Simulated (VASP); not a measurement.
# TiSi12N16 (a cell with a defect) in VASP: notebook

Aim: see how the results for TiSi12N16 (a cell with a defect) move with the level of theory and the settings. Levels: PBE, LDA. Tasks: single point.

Everything below comes from runs of VASP 6.6.1. Logs are shortened: lines on timing, memory, paths and dates and some standing lists are left out, and cuts for length are marked.

### 1 The cell of the first run

The cell holds a defect, 29 atoms: a = 7.663 Å, b = 7.663 Å, c = 5.852 Å, α = 90.00°, β = 90.00°, γ = 120.00°.

### 2 Single point, PBE, collinear spin

INCAR

```
SYSTEM = TiSi12N16
PREC     = Accurate       ! precision mode
ENCUT    = 520            ! plane-wave cutoff, eV
EDIFF    = 1E-6           ! SCF threshold, eV
ISMEAR   = -1             ! smearing method
SIGMA    = 0.01           ! smearing width, eV
LREAL    = .FALSE.        ! projectors in reciprocal space
LASPH    = .TRUE.         ! aspherical terms in the spheres
NELM     = 200            ! most SCF steps
ALGO     = Normal         ! electronic algorithm
ISIF     = 2              ! what is computed and relaxed
LWAVE    = .FALSE.        ! write WAVECAR
LCHARG   = .FALSE.        ! write CHGCAR
ISPIN    = 2              ! spin polarisation
MAGMOM   = 0 0.01 0 0 0 0 0 0 0 0 0.01 0 0 0 0.01 0 0 0.01 0 0.01 0 0 0 0.01 0.01 0 0.01 0 1.12 ! initial moments
LORBIT   = 11             ! projections on sites
NUPDOWN  = 2.0            ! fixed moment
LMAXMIX  = 4              ! l up to which the mixer works
GGA      = PE             ! functional
NBANDS   = 94             ! bands
GGA_COMPAT= .FALSE.
```

KPOINTS

```
regular mesh
0
G
  1 1 1
  0 0 0
```

POSCAR

```
TiSi12N16
1.0
    7.6633883346      0.0000000000      0.0000000000
   -3.8316941673      6.6366889768      0.0000000000
    0.0000000000      0.0000000000      5.8522779955
Si N Ti
12 16 1
Direct
    0.2321283636      0.8253964625      0.3766356131
    0.4106724202      0.2352398319      0.1307734614
    0.8326396432      0.6040241457      0.1283442097
    0.1746377396      0.4085968168      0.3769883636
    0.5918351269      0.7691831319      0.3736385022
    0.7660734550      0.1743860406      0.1293594645
    0.2327597487      0.8260692926      0.8703992153
    0.4070469044      0.2313026707      0.6260732196
    0.8242186543      0.5918530719      0.6227402622
    0.1662560369      0.3964693633      0.8714042972
    0.5881937626      0.7652574633      0.8689636800
    0.7667541807      0.1750739587      0.6231184983
    0.3330146779      0.6671525055      0.3705647678
    0.6701612324      0.3382185147      0.1280212017
    0.9715874596      0.6628288223      0.3794842185
    0.2883949010      0.9692499704      0.1248274960
    0.6757739308      0.7107497433      0.1210793953
    0.3348356111      0.3060903750      0.3793370339
    0.0300893502      0.3226159040      0.1277032504
    0.6899207470      0.0284169212      0.3763108490
    0.3286960516      0.6622525390      0.8717699769
    0.6658434377      0.3333113058      0.6291068681
    0.9687620060      0.6777810991      0.8720440349
    0.3088835711      0.9720591408      0.6234406053
    0.6640367197      0.6944030492      0.6204062222
    0.3231832679      0.2898298571      0.8786532531
    0.0272751157      0.3376724438      0.6202666862
    0.7103677325      0.0312237525      0.8749164091
   -0.0005368762      0.0002502799     -0.0002968409
```

Potentials or basis: VASP PAW PBE potentials, release 64 (Si, N, Ti_sv).

Command:

```sh
$ cat potpaw_PBE.64/Si/POTCAR potpaw_PBE.64/N/POTCAR potpaw_PBE.64/Ti_sv/POTCAR > POTCAR
$ mpirun -np 1 vasp_gam > vasp.out
```

OUTCAR:

```text
SYSTEM = TiSi12N16
   PREC = Accurate
   ENCUT = 520
   EDIFF = 1E-6
   ISMEAR = -1
   LREAL = .FALSE.
   LASPH = .TRUE.
   NELM = 200
   ISIF = 2
   ISPIN = 2
   LORBIT = 11
   NUPDOWN = 2.0
   GGA = PE

 ion  position               nearest neighbor table
   1  0.232  0.825  0.377-  13 1.73  24 1.74  15 1.75  16 1.76   7 2.89   7 2.96   5 3.00   4 3.00
                             3 3.03   8 3.07   9 3.07   2 3.08
   2  0.411  0.235  0.131-  14 1.73  18 1.75  26 1.76  16 1.77  29 2.84   8 2.90   8 2.95   6 2.98
                             3 3.05   1 3.08   4 3.08  10 3.11   7 3.12
   3  0.833  0.604  0.128-  15 1.74  23 1.75  17 1.76  14 1.78  29 2.75   9 2.89   9 2.96   1 3.03
                             2 3.05   7 3.06   5 3.07   6 3.07  11 3.11
   4  0.175  0.409  0.377-  27 1.73  13 1.73  19 1.75  18 1.76  10 2.89  10 2.96   1 3.00   5 3.00
                            12 3.07   6 3.08   2 3.08   8 3.09
   5  0.592  0.769  0.374-  13 1.73  20 1.74  25 1.74  17 1.76  11 2.90  11 2.95   1 3.00   4 3.00
                             6 3.05   3 3.07  12 3.07   9 3.09
   6  0.766  0.174  0.129-  20 1.74  14 1.74  19 1.76  28 1.77  29 2.82  12 2.89  12 2.96   2 2.98
                             5 3.05  10 3.06   3 3.07   4 3.08  11 3.12
   7  0.233  0.826  0.870-  24 1.74  21 1.74  23 1.76  16 1.77  29 2.82   1 2.89   1 2.96  11 2.98
                             8 3.05   3 3.06  10 3.07   9 3.08   2 3.12
   8  0.407  0.231  0.626-  22 1.73  24 1.74  18 1.74  26 1.76   2 2.90   2 2.95  12 3.00   9 3.00
                             7 3.05  10 3.07   1 3.07   4 3.09
   9  0.824  0.592  0.623-  15 1.73  22 1.73  23 1.75  25 1.76   3 2.89   3 2.96  12 3.00   8 3.00
[... 8 lines left out ...]
  14  0.670  0.338  0.128-   2 1.73   6 1.74   3 1.78
  15  0.972  0.663  0.379-   9 1.73   3 1.74   1 1.75
  16  0.288  0.969  0.125-   1 1.76   2 1.77   7 1.77
  17  0.676  0.711  0.121-  11 1.76   5 1.76   3 1.76
  18  0.335  0.306  0.379-   8 1.74   2 1.75   4 1.76
[... 8 lines left out ...]
  27  0.027  0.338  0.620-   4 1.73  10 1.74  12 1.75
  28  0.710  0.031  0.875-  12 1.76  11 1.77   6 1.77
  29  0.999  0.000  1.000-  10 2.75   3 2.75   7 2.82   6 2.82  11 2.84   2 2.84

  LATTYP: Found a hexagonal cell.
 ALAT       =     7.6633883346
 C/A-ratio  =     0.7636671587

  Lattice vectors:

 A1 = (   7.6633883346,   0.0000000000,   0.0000000000)
 A2 = (  -3.8316941673,   6.6366889768,   0.0000000000)
 A3 = (   0.0000000000,   0.0000000000,   5.8522779955)

Analysis of symmetry for initial positions (statically):
=====================================================================
 Subroutine PRICEL returns:
 Original cell was already a primitive cell.

 Routine SETGRP: Setting up the symmetry group for a
 hexagonal supercell.

 Subroutine GETGRP returns: Found  1 space group operations
 (whereof  1 operations were pure point group operations)
 out of a pool of 24 trial point group operations.

The static configuration has the point symmetry C_1 .

Analysis of symmetry for dynamics (positions and initial velocities):
=====================================================================
 Subroutine PRICEL returns:
 Original cell was already a primitive cell.

 Routine SETGRP: Setting up the symmetry group for a
 hexagonal supercell.

 Subroutine GETGRP returns: Found  1 space group operations
 (whereof  1 operations were pure point group operations)
 out of a pool of 24 trial point group operations.

The dynamic configuration has the point symmetry C_1 .

Analysis of structural, dynamic, and magnetic symmetry:
=====================================================================
 Subroutine PRICEL returns:
 Original cell was already a primitive cell.

 Routine SETGRP: Setting up the symmetry group for a
 hexagonal supercell.

 Subroutine GETGRP returns: Found  1 space group operations
 (whereof  1 operations were pure point group operations)
 out of a pool of 24 trial point group operations.

The overall configuration has the point symmetry C_1 .

 Subroutine INISYM returns: Found  1 space group operations
 (whereof  1 operations are pure point group operations),
 and found     1 'primitive' translations

----------------------------------------------------------------------------------------

                                     Primitive cell

  volume of cell :     297.6441

  direct lattice vectors                    reciprocal lattice vectors
     7.663388335  0.000000000  0.000000000     0.130490581  0.075338772  0.000000000
    -3.831694167  6.636688977  0.000000000     0.000000000  0.150677545  0.000000000
     0.000000000  0.000000000  5.852277995     0.000000000  0.000000000  0.170873633
[... 107 lines left out ...]
   ICHARG =      2    charge: 1-file 2-atom 10-const
   ISPIN  =      2    spin polarized calculation?
   LNONCOLLINEAR =      F non collinear calculations
   LSORBIT =      F    spin-orbit coupling
   LASPH  =      T    aspherical Exc in radial PAW
   ENCUT  =  520.0 eV  38.22 Ry    6.18 a.u.  14.25 14.25 10.88*2*pi/ulx,y,z
   NELM   =    200;   NELMIN=  2; NELMDL= -5     # of ELM steps
   EDIFF  = 0.1E-05   stopping-criterion for ELM
   LREAL  =      F    real-space projection
   EDIFFG = 0.1E-04   stopping-criterion for IOM
   NSW    =      0    number of steps for IOM
   IBRION =     -1    ionic relax: 0-MD 1-quasi-New 2-CG
   NFREE  =      0    steps in history (QN), initial steepest desc. (CG)
   ISIF   =      2    stress and relaxation
   ISYM   =      2    0-nonsym 1-usesym 2-fastsym
   POTIM  = 0.5000    time-step for ionic-motion
   TEBEG  =    0.0;   TEEND  =   0.0 temperature during run
   PSTRESS=    0.0 pullay stress
   NELECT =     140.0000    total number of electrons
   NUPDOWN=       2.0000    fix difference up-down
   EMIN   =  10.00;   EMAX   =-10.00  energy-range for DOS
   EFERMI =   0.00;   METHOD = LEGACY
   ISMEAR =    -1;   SIGMA  =   0.01  broadening in eV -4-tet -1-fermi 0-gaus
   EFERMI_NEDOS =   21; number of points for ismear=-14 and -15
   IALGO  =     38    algorithm
   IMIX   =      4    mixing-type and parameters
     AMIX     =   0.40;   BMIX     =  1.00
     AMIX_MAG =   1.60;   BMIX_MAG =  1.00
  volume/ion in A,a.u.               =      10.26        69.26
  Fermi-wavevector in a.u.,A,eV,Ry     =   1.273166  2.405935 22.054393  1.620952
  Thomas-Fermi vector in A             =   2.406005
   LORBIT       =     11    0 simple, 1 ext, 2 COOP (PROOUT), +10 PAW based schemes
   GGA     = PE    functional components
   LHFCALC =     F    Hartree Fock is set to
   AEXX    =    0.0000 exact exchange contribution
   IVDW    =     0    specifies the selected vdW correction
   LEPSILON=     F    determine dielectric tensor
   LRPA    =     F    only Hartree local field effects (RPA)
 spin polarized calculation
  energy-cutoff  :      520.00
  volume of cell :      297.64
 maximum number of plane-waves:      3980
 NGX is ok and might be reduce to    60
   NGX = 29   NGY = 29   NGZ = 21

 number of electron     140.0000004 magnetization       1.9999924

 Free energy of the ion-electron system (eV)
  ---------------------------------------------------
  ext. energy  EPLUGINS =         0.00000000
  ---------------------------------------------------
  free energy    TOTEN  =      -228.88831721 eV

  energy without entropy =     -228.88831721  energy(sigma->0) =     -228.88831721

 E-fermi :  10.4019     XC(G=0): -11.1282

 val. band max:       10.1955470790   @ k =   0.0000   0.0000   0.0000
 cond. band min:      10.6084932516   @ k =   0.0000   0.0000   0.0000
 fundamental gap:      0.4129461726
 Fermi energy:        10.3203971411

 spin component 1

 k-point     1 :       0.0000    0.0000    0.0000
  band No.  band energies     occupation
      1     -46.8962      1.00000
      2     -23.5718      1.00000
      3     -23.3093      1.00000
      4     -22.9538      1.00000
      5     -10.9041      1.00000
      6      -9.5259      1.00000
[... 74 lines left out ...]
     81      12.3569      0.00000
     82      12.6737      0.00000
 Fermi energy:        10.4019429031

 spin component 2

 k-point     1 :       0.0000    0.0000    0.0000
  band No.  band energies     occupation
      1     -45.8560      1.00000
      2     -22.3672      1.00000
      3     -22.3479      1.00000
      4     -21.9812      1.00000
      5     -10.8866      1.00000
      6      -9.5033      1.00000
[... 74 lines left out ...]
     81      12.7445      0.00000
     82      13.0736      0.00000
 [bands above 82 left out]

------------------------ aborting loop because EDIFF is reached ----------------------------------------

  FORCE on cell =-STRESS in cart. coord.  units (eV):
  Direction    XX          YY          ZZ          XY          YZ          ZX
  --------------------------------------------------------------------------------------
  -------------------------------------------------------------------------------------
  Total       -3.1778269     -9.9334913     28.8669653      0.4156677     -0.6426834      0.1563618
  in kB      -17.1058070    -53.4706237    155.3869229      2.2374821     -3.4594770      0.8416741
  external PRESSURE =      28.2701641 kB  Pullay stress =       0.0000000 kB

 VOLUME and BASIS-vectors are now :
 -----------------------------------------------------------------------------
  energy-cutoff  :      520.00
  volume of cell :      297.64
      direct lattice vectors                 reciprocal lattice vectors
     7.663388335  0.000000000  0.000000000     0.130490581  0.075338772  0.000000000
    -3.831694167  6.636688977  0.000000000     0.000000000  0.150677545  0.000000000
     0.000000000  0.000000000  5.852277995     0.000000000  0.000000000  0.170873633

 POSITION                                       TOTAL-FORCE (eV/Angst)
 -----------------------------------------------------------------------------------
     -1.38378      5.47790      2.20418        -0.201273      0.069921      0.188440
      2.24578      1.56121      0.76532        -0.360130      0.116156      0.140262
      4.06641      4.00872      0.75111         0.188340     -0.016121      0.165274
     -0.22730      2.71173      2.20624        -0.243861     -0.194324     -0.025449
      1.58819      5.10483      2.18664         0.306731     -0.219798     -0.006675
      5.20252      1.15735      0.75705         0.105046     -0.059270      0.312748
[... 21 lines left out ...]
      5.32418      0.20722      5.12025         0.170481      0.385327      0.081562
      7.65832      0.00166      5.85054        -0.002451     -0.001190      0.007129
 -----------------------------------------------------------------------------------
    total drift:                               -0.000250      0.000097      0.000021

  FREE ENERGIE OF THE ION-ELECTRON SYSTEM (eV)
  ---------------------------------------------------
  free  energy   TOTEN  =      -228.8883172127 eV

  energy  without entropy=     -228.8883172123  energy(sigma->0) =     -228.88831721

 total charge

# of ion       s       p       d       tot
------------------------------------------
    1        0.666   0.958   0.000   1.624
    2        0.661   0.960   0.000   1.621
    3        0.658   0.961   0.000   1.619
    4        0.664   0.967   0.000   1.630
    5        0.665   0.966   0.000   1.631
    6        0.663   0.959   0.000   1.622
[... 21 lines left out ...]
   28        1.207   2.711   0.000   3.918
   29        2.121   6.034   2.194  10.349
--------------------------------------------------
tot         29.445  61.246   2.194  92.885

 magnetization (x)

# of ion       s       p       d       tot
------------------------------------------
    1       -0.000   0.004   0.000   0.003
    2        0.002   0.007   0.000   0.009
    3       -0.002  -0.003   0.000  -0.004
    4        0.001  -0.001   0.000   0.001
    5        0.002   0.004   0.000   0.006
    6        0.000   0.006   0.000   0.006
[... 21 lines left out ...]
   28        0.002  -0.006   0.000  -0.004
   29        0.045   0.007   1.094   1.145
--------------------------------------------------
tot          0.096   0.032   1.094   1.222
```

Wall time 3.5 min (1 thread of Intel Xeon 8481C, shared host); peak memory 0.53 GiB.

What came out:

* Free energy: -228.8883 eV
* Pressure: 2.8 GPa
* Largest force: 0.618 eV/Å
* Net moment: 2.00 μB per cell
* Site moments: Si +0.00, +0.01, -0.00 (each value once); N +0.00, +0.01, -0.00 (each value once); Ti +1.15 μB
* Valence electrons inside the program's atomic spheres: Si 1.62, 1.63 (each value once); N 3.97, 3.94, 3.95, 3.92, 3.93 (each value once); Ti 10.35

Forces on the atoms (eV/Å):
```
Si  -0.201  0.070  0.188
Si  -0.360  0.116  0.140
Si   0.188 -0.016  0.165
Si  -0.244 -0.194 -0.025
Si   0.307 -0.220 -0.007
Si   0.105 -0.059  0.313
Si  -0.102  0.062 -0.314
Si  -0.310  0.220  0.010
Si   0.242  0.196  0.027
Si  -0.193  0.014 -0.165
Si   0.359 -0.119 -0.139
Si   0.196 -0.069 -0.190
N    0.047  0.019 -0.123
N    0.062  0.067 -0.105
N   -0.317  0.075 -0.360
N   -0.166 -0.384 -0.083
N   -0.346  0.498  0.095
N    0.390 -0.214 -0.242
N    0.474 -0.173 -0.071
N    0.018  0.598 -0.136
N   -0.062 -0.063  0.102
N   -0.044 -0.019  0.126
N   -0.475  0.175  0.067
N   -0.014 -0.600  0.136
N   -0.390  0.213  0.241
N    0.347 -0.501 -0.098
N    0.319 -0.073  0.358
N    0.170  0.385  0.082
Ti  -0.002 -0.001  0.007
```

Caveat: the k points lie up to 1.07 Å⁻¹ apart, too coarse for converged energies, forces and pressures; the total moment is fixed, so each spin has its own Fermi level and the state may be an excited one.

(Continued in part 2 of 2.)
